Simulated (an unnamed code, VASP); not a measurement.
# HfS2: VASP beside the unnamed code, part 2 of 2

One calculation is typed for both programs; each brings its own data sets. How far apart do they land? The structure shown is the start of the unnamed-code relaxation below; VASP solves that cell, so the two are compared at the walk's first step.

VASP 6.6.1 and the unnamed code.

So far. Step 3 (VASP: single point, PBE with D3(BJ), start cell, pair 1): The run ends at a pressure of -1.50 GPa, with forces up to 0.23 eV/Å.

## 6. VASP: single point, PBE with D3(BJ), start cell, pair 2

Level of this step: PBE with D3(BJ); plane waves and PAW (S, Hf_pv) (VASP).

The same cell, functional, mesh and smearing now go to VASP, with its own data sets.

Input file INCAR:

```
SYSTEM = HfS2
PREC = Accurate
ENCUT = 400
EDIFF = 1E-06
NELM = 120
ISMEAR = 0
SIGMA = 0.02
LREAL = .FALSE.
ALGO = Normal
GGA = PE
IVDW = 12
NBANDS = 17
LASPH = .TRUE.
LORBIT = 11
LWAVE = .FALSE.
LCHARG = .FALSE.
ISIF = 2
GGA_COMPAT = .FALSE.
EFERMI = MIDGAP
KPAR = 2
```

Input file POSCAR:

```
HfS2
1.0
    3.6041470000      0.0000000000      0.0000000000
   -1.8020740000      3.1212830000      0.0000000000
    0.0000000000      0.0000000000      5.8834770000
S Hf
2 1
Direct
    0.6666669050      0.3333334401      0.7495414701
    0.3333333724      0.6666665599      0.2504585299
    0.0000000000      0.0000000000      0.0000000000
```

Input file KPOINTS:

```
Automatic mesh
0
Gamma
12 12 8
0 0 0
```

The projector-augmented-wave data sets are S and Hf_pv (PBE family, release 64).

Command:

```bash
$ mpirun -np 2 vasp_std
```

Numbers of over 12 decimals in the logs are rounded to 6 here.

What it wrote:

```text
[... set-up lines as in an earlier step ...]
 entering main loop
       N       E                     dE             d eps       ncg     rms          rms(c)
DAV:   1     0.767621768615E+02    0.76762E+02   -0.95315E+03  4502   0.933E+02
DAV:   2    -0.203503769780E+02   -0.97113E+02   -0.94843E+02  5897   0.215E+02
DAV:   3    -0.246127854073E+02   -0.42624E+01   -0.42514E+01  5999   0.413E+01
DAV:   4    -0.246610008569E+02   -0.48215E-01   -0.48192E-01  6265   0.515E+00
[...]
DAV:  12    -0.228780727963E+02    0.12571E-04   -0.49479E-05  5589   0.376E-02    0.290E-02
DAV:  13    -0.228780748054E+02   -0.20091E-05   -0.61845E-06  6012   0.146E-02    0.452E-03
DAV:  14    -0.228780749934E+02   -0.18794E-06   -0.45018E-07  3735   0.415E-03
   1 F= -.23878837E+02 E0= -.23878837E+02  d E =0.000000E+00
```

From OUTCAR (step 6):

```text
 Edisp (eV)   -1.00076

  Total      -0.52400    -0.52400    -0.94024     0.00000     0.00000     0.00000
  in kB     -12.68451   -12.68451   -22.76049     0.00000     0.00000     0.00000
  external pressure =      -16.04 kB  Pullay stress =        0.00 kB

 POSITION                                       TOTAL-FORCE (eV/Angst)
 -----------------------------------------------------------------------------------
      1.80207      1.04043      4.40991        -0.000000     -0.000000      0.227504
     -0.00000      2.08086      1.47357         0.000000      0.000000     -0.227504
      0.00000      0.00000      0.00000        -0.000000     -0.000000      0.000000
 -----------------------------------------------------------------------------------
    total drift:                               -0.000524     -0.000000      0.000000

  FREE ENERGIE OF THE ION-ELECTRON SYSTEM (eV)
  ---------------------------------------------------
  free  energy   TOTEN  =       -23.8788367499 eV

  energy  without entropy=      -23.8788367499  energy(sigma->0) =      -23.87883675

[... 1 part as in an earlier step ...]

[... 2 further parts left out ...]
[key lines of the parts left out:]
E-fermi :   3.9021
```

The run ends at a pressure of -1.60 GPa, with forces up to 0.23 eV/Å.

## 7. Side by side

What differs besides the data sets and the points named for the pairs above, as far as they apply: the data sets hold 38 valence electrons in the unnamed code (on its PAW soft_1 files) and 22 in VASP. Total energies have different zeros and are not compared.

Forces (eV/Å; atoms numbered as in POSCAR):

| atom | unnamed code x, y, z | VASP x, y, z |
| --- | --- | --- |
| S1 | 0.000, 0.000, 0.162 | 0.000, 0.000, 0.228 |
| S2 | 0.000, 0.000, -0.162 | 0.000, 0.000, -0.228 |
| Hf3 | 0.000, 0.000, 0.000 | 0.000, 0.000, 0.000 |

The forces differ by 31 meV/Å r.m.s., which is 28.7 % of the r.m.s. force of 0.107 eV/Å (both taken over all components).

## 8. The unnamed code: relaxation, PBE with D3(BJ)

The two programs are compared at the cell with which this relaxation starts, whose forces are those of its first step. The cell compared in this pair holds 66.79 Å³, against 66.19 Å³ for the pair before.

The structure compared here is the start of the unnamed-code relaxation; VASP solves that cell, so the two are compared at the walk's first step.

Input file input.yaml:

```yaml
crystal:
  lattice:
    - [3.6029620752, 0.0, 0.0]
    - [-1.8014810376, 3.120256686, 0.0]
    - [0.0, 0.0, 5.9411580732]
  atoms:
    - { symbol: S, position: [0.6666666667, 0.3333333333, 0.7516344003] }
    - { symbol: S, position: [0.3333333333, 0.6666666667, 0.2483655997] }
    - { symbol: Hf, position: [0.0, 0.0, 0.0] }
kpoints:
  mp_grid: { grid: [12, 12, 8] }
hamiltonian:
  xc: pbe
  dispersion: d3bj
  pseudopotentials: { kind: paw, paw: { folder: soft_1 } }
scf:
  occupations: { method: gaussian, width: 0.02 }
output:
  forces: true
  stress: true
  eigenvalues: true
relax:
  adjacent_minimum: "off"
  f_tol: 0.001
  max_steps: 60
  cell: { stress_tol: 0.01, fix: [c, angles] }
```

Command:

```bash
$ dft run input.yaml --threads 4 --pin off --max-ram 10240MiB --backend cpu --events-out ev --progress --plain --runs-dir out
```

What it wrote:

```text
[...]
Crystal: 3 atoms, lattice volume = 66.791 Å³
Basis set: ecut = 420 eV, 1291 PW (Γ), exchange–correlation on 50×50×80 points (8 copies of the dense FFT grid, shifted against one another)
Bands: 23, of which v1, the nominal top of the filled ones, is band 19 counted from 1 (18 counted from 0)
Symmetry: 4 space group operations
k-points: 320 of 1152
[...]
k-point 319: bands = [... 15 lower, 5.8884, 6.0646, 7.4797, 7.5686, 9.4803, 12.6261, 12.7670, 14.1715]
--- Relaxed structure (4 steps of the walk, 3 accepted, 1 SCFs on fresh bases) ---
[...]
cell:  # Å, volume = 66.7583 Å³
    - [3.602066, 0, 0]
    - [-1.801033, 3.119480, 0]
    - [0, 0, 5.9411580732]
  atoms:
    - { symbol: S, position: [0.666667, 0.333333, 0.753750] }
    - { symbol: S, position: [0.333333, 0.666667, 0.246250] }
    - { symbol: Hf, position: [0.0, 0.0, 0] }
[key lines of the parts left out:]
SCF converged after 10 iterations
Free energy (F): -17532.000701 eV
Fermi energy:    8.984372 eV
P = ⅓ Tr σ = -0.3316 GPa (-3.316 kbar)
```

Run time: 30 s. Hardware: 4 threads of Arm Neoverse V2, shared host; peak memory 0.67 GiB.

## 9. VASP: single point, PBE with D3(BJ), start cell, pair 3

The same cell, functional, mesh and smearing now go to VASP, with its own data sets.

INCAR is that of step 6.

Input file POSCAR:

```
HfS2
1.0
    3.6029620000      0.0000000000      0.0000000000
   -1.8014810000      3.1202570000      0.0000000000
    0.0000000000      0.0000000000      5.9411580000
S Hf
2 1
Direct
    0.6666667201      0.3333334402      0.7516344457
    0.3333332799      0.6666665598      0.2483655543
    0.0000000000      0.0000000000      0.0000000000
```

KPOINTS is that of step 6.

Command:

```bash
$ mpirun -np 2 vasp_std
```

What it wrote:

```text
[... set-up lines as in an earlier step ...]
 entering main loop
       N       E                     dE             d eps       ncg     rms          rms(c)
DAV:   1     0.787613076907E+02    0.78761E+02   -0.95944E+03  4502   0.935E+02
DAV:   2    -0.201561023339E+02   -0.98917E+02   -0.96230E+02  5828   0.217E+02
DAV:   3    -0.246173079468E+02   -0.44612E+01   -0.44469E+01  6034   0.418E+01
DAV:   4    -0.246701743542E+02   -0.52866E-01   -0.52833E-01  6130   0.530E+00
[...]
DAV:  12    -0.228849166227E+02    0.13071E-04   -0.51408E-05  5493   0.384E-02    0.303E-02
DAV:  13    -0.228849187840E+02   -0.21613E-05   -0.65763E-06  5988   0.150E-02    0.506E-03
DAV:  14    -0.228849189987E+02   -0.21466E-06   -0.47232E-07  3788   0.424E-03
   1 F= -.23875230E+02 E0= -.23875230E+02  d E =0.000000E+00
```

Parts of OUTCAR (step 9):

```text
 Edisp (eV)   -0.99031

  Total      -0.52044    -0.52044    -1.06711     0.00000     0.00000    -0.00000
  in kB     -12.48409   -12.48409   -25.59764     0.00000     0.00000    -0.00000
  external pressure =      -16.86 kB  Pullay stress =        0.00 kB

 POSITION                                       TOTAL-FORCE (eV/Angst)
 -----------------------------------------------------------------------------------
      1.80148      1.04009      4.46558        -0.000000     -0.000000      0.228031
      0.00000      2.08017      1.47558         0.000000      0.000000     -0.228031
      0.00000      0.00000      0.00000         0.000000      0.000000      0.000000
 -----------------------------------------------------------------------------------
    total drift:                               -0.000000     -0.000000     -0.000000

  FREE ENERGIE OF THE ION-ELECTRON SYSTEM (eV)
  ---------------------------------------------------
  free  energy   TOTEN  =       -23.8752297960 eV

  energy  without entropy=      -23.8752297960  energy(sigma->0) =      -23.87522980

[... 1 part as in an earlier step ...]

[... 2 further parts left out ...]
[key lines of the parts left out:]
E-fermi :   3.7864
```

The run ends at a pressure of -1.69 GPa, with forces up to 0.23 eV/Å.

## 10. Differences

What differs besides the data sets and the points named for the pairs above, as far as they apply: the data sets hold 38 valence electrons in the unnamed code (on its PAW soft_1 files) and 22 in VASP. Total energies have different zeros and are not compared.

Forces (eV/Å; atoms numbered as in POSCAR):

| atom | unnamed code x, y, z | VASP x, y, z |
| --- | --- | --- |
| S1 | 0.000, 0.000, 0.163 | 0.000, 0.000, 0.228 |
| S2 | 0.000, 0.000, -0.163 | 0.000, 0.000, -0.228 |
| Hf3 | 0.000, 0.000, 0.000 | 0.000, 0.000, 0.000 |

The forces differ by 31 meV/Å r.m.s., which is 28.6 % of the r.m.s. force of 0.107 eV/Å (both taken over all components).

## 11. What came out

| Property | Result |
| --- | --- |
| r.m.s. force difference (single point, PBE with D3(BJ), start cell, pair 1) | 31 meV/Å |
| r.m.s. force difference (single point, PBE with D3(BJ), start cell, pair 2) | 31 meV/Å |
| r.m.s. force difference (single point, PBE with D3(BJ), start cell, pair 3) | 31 meV/Å |

What this shows: The r.m.s. force difference is 31 meV/Å (single point, PBE with D3(BJ), start cell, pair 2), beyond the 12 meV/Å picked in this series as the mark of a large difference. The data sets hold unlike numbers of valence electrons (38 in the unnamed code and 22 in VASP), so part of the differences may come from the potentials. What causes the difference of the single point, PBE with D3(BJ), start cell, pair 1 pair stays open here. What causes the difference of the single point, PBE with D3(BJ), start cell, pair 2 pair stays open here. What causes the difference of the single point, PBE with D3(BJ), start cell, pair 3 pair stays open here. 5 further pairs of this series are not shown here. Such differences can come from data sets, numerical settings and the points named under the comparisons, not from the functional's error against experiment.

[Lines on the potential files, build, host, timing and source positions are cut from VASP's logs without a mark.]

[Logs are printed without paths, hosts, clocks, repeated set-up lines and the standing remarks that a program may print on its own settings, such as how far it seeks lower states.]

[Hosts, paths, dates, database ids (printed as entryN), source tags and the programs' standing remarks are cut or masked in the printed files.]

[VASP runs that did not converge can be left out without a line of their own.]
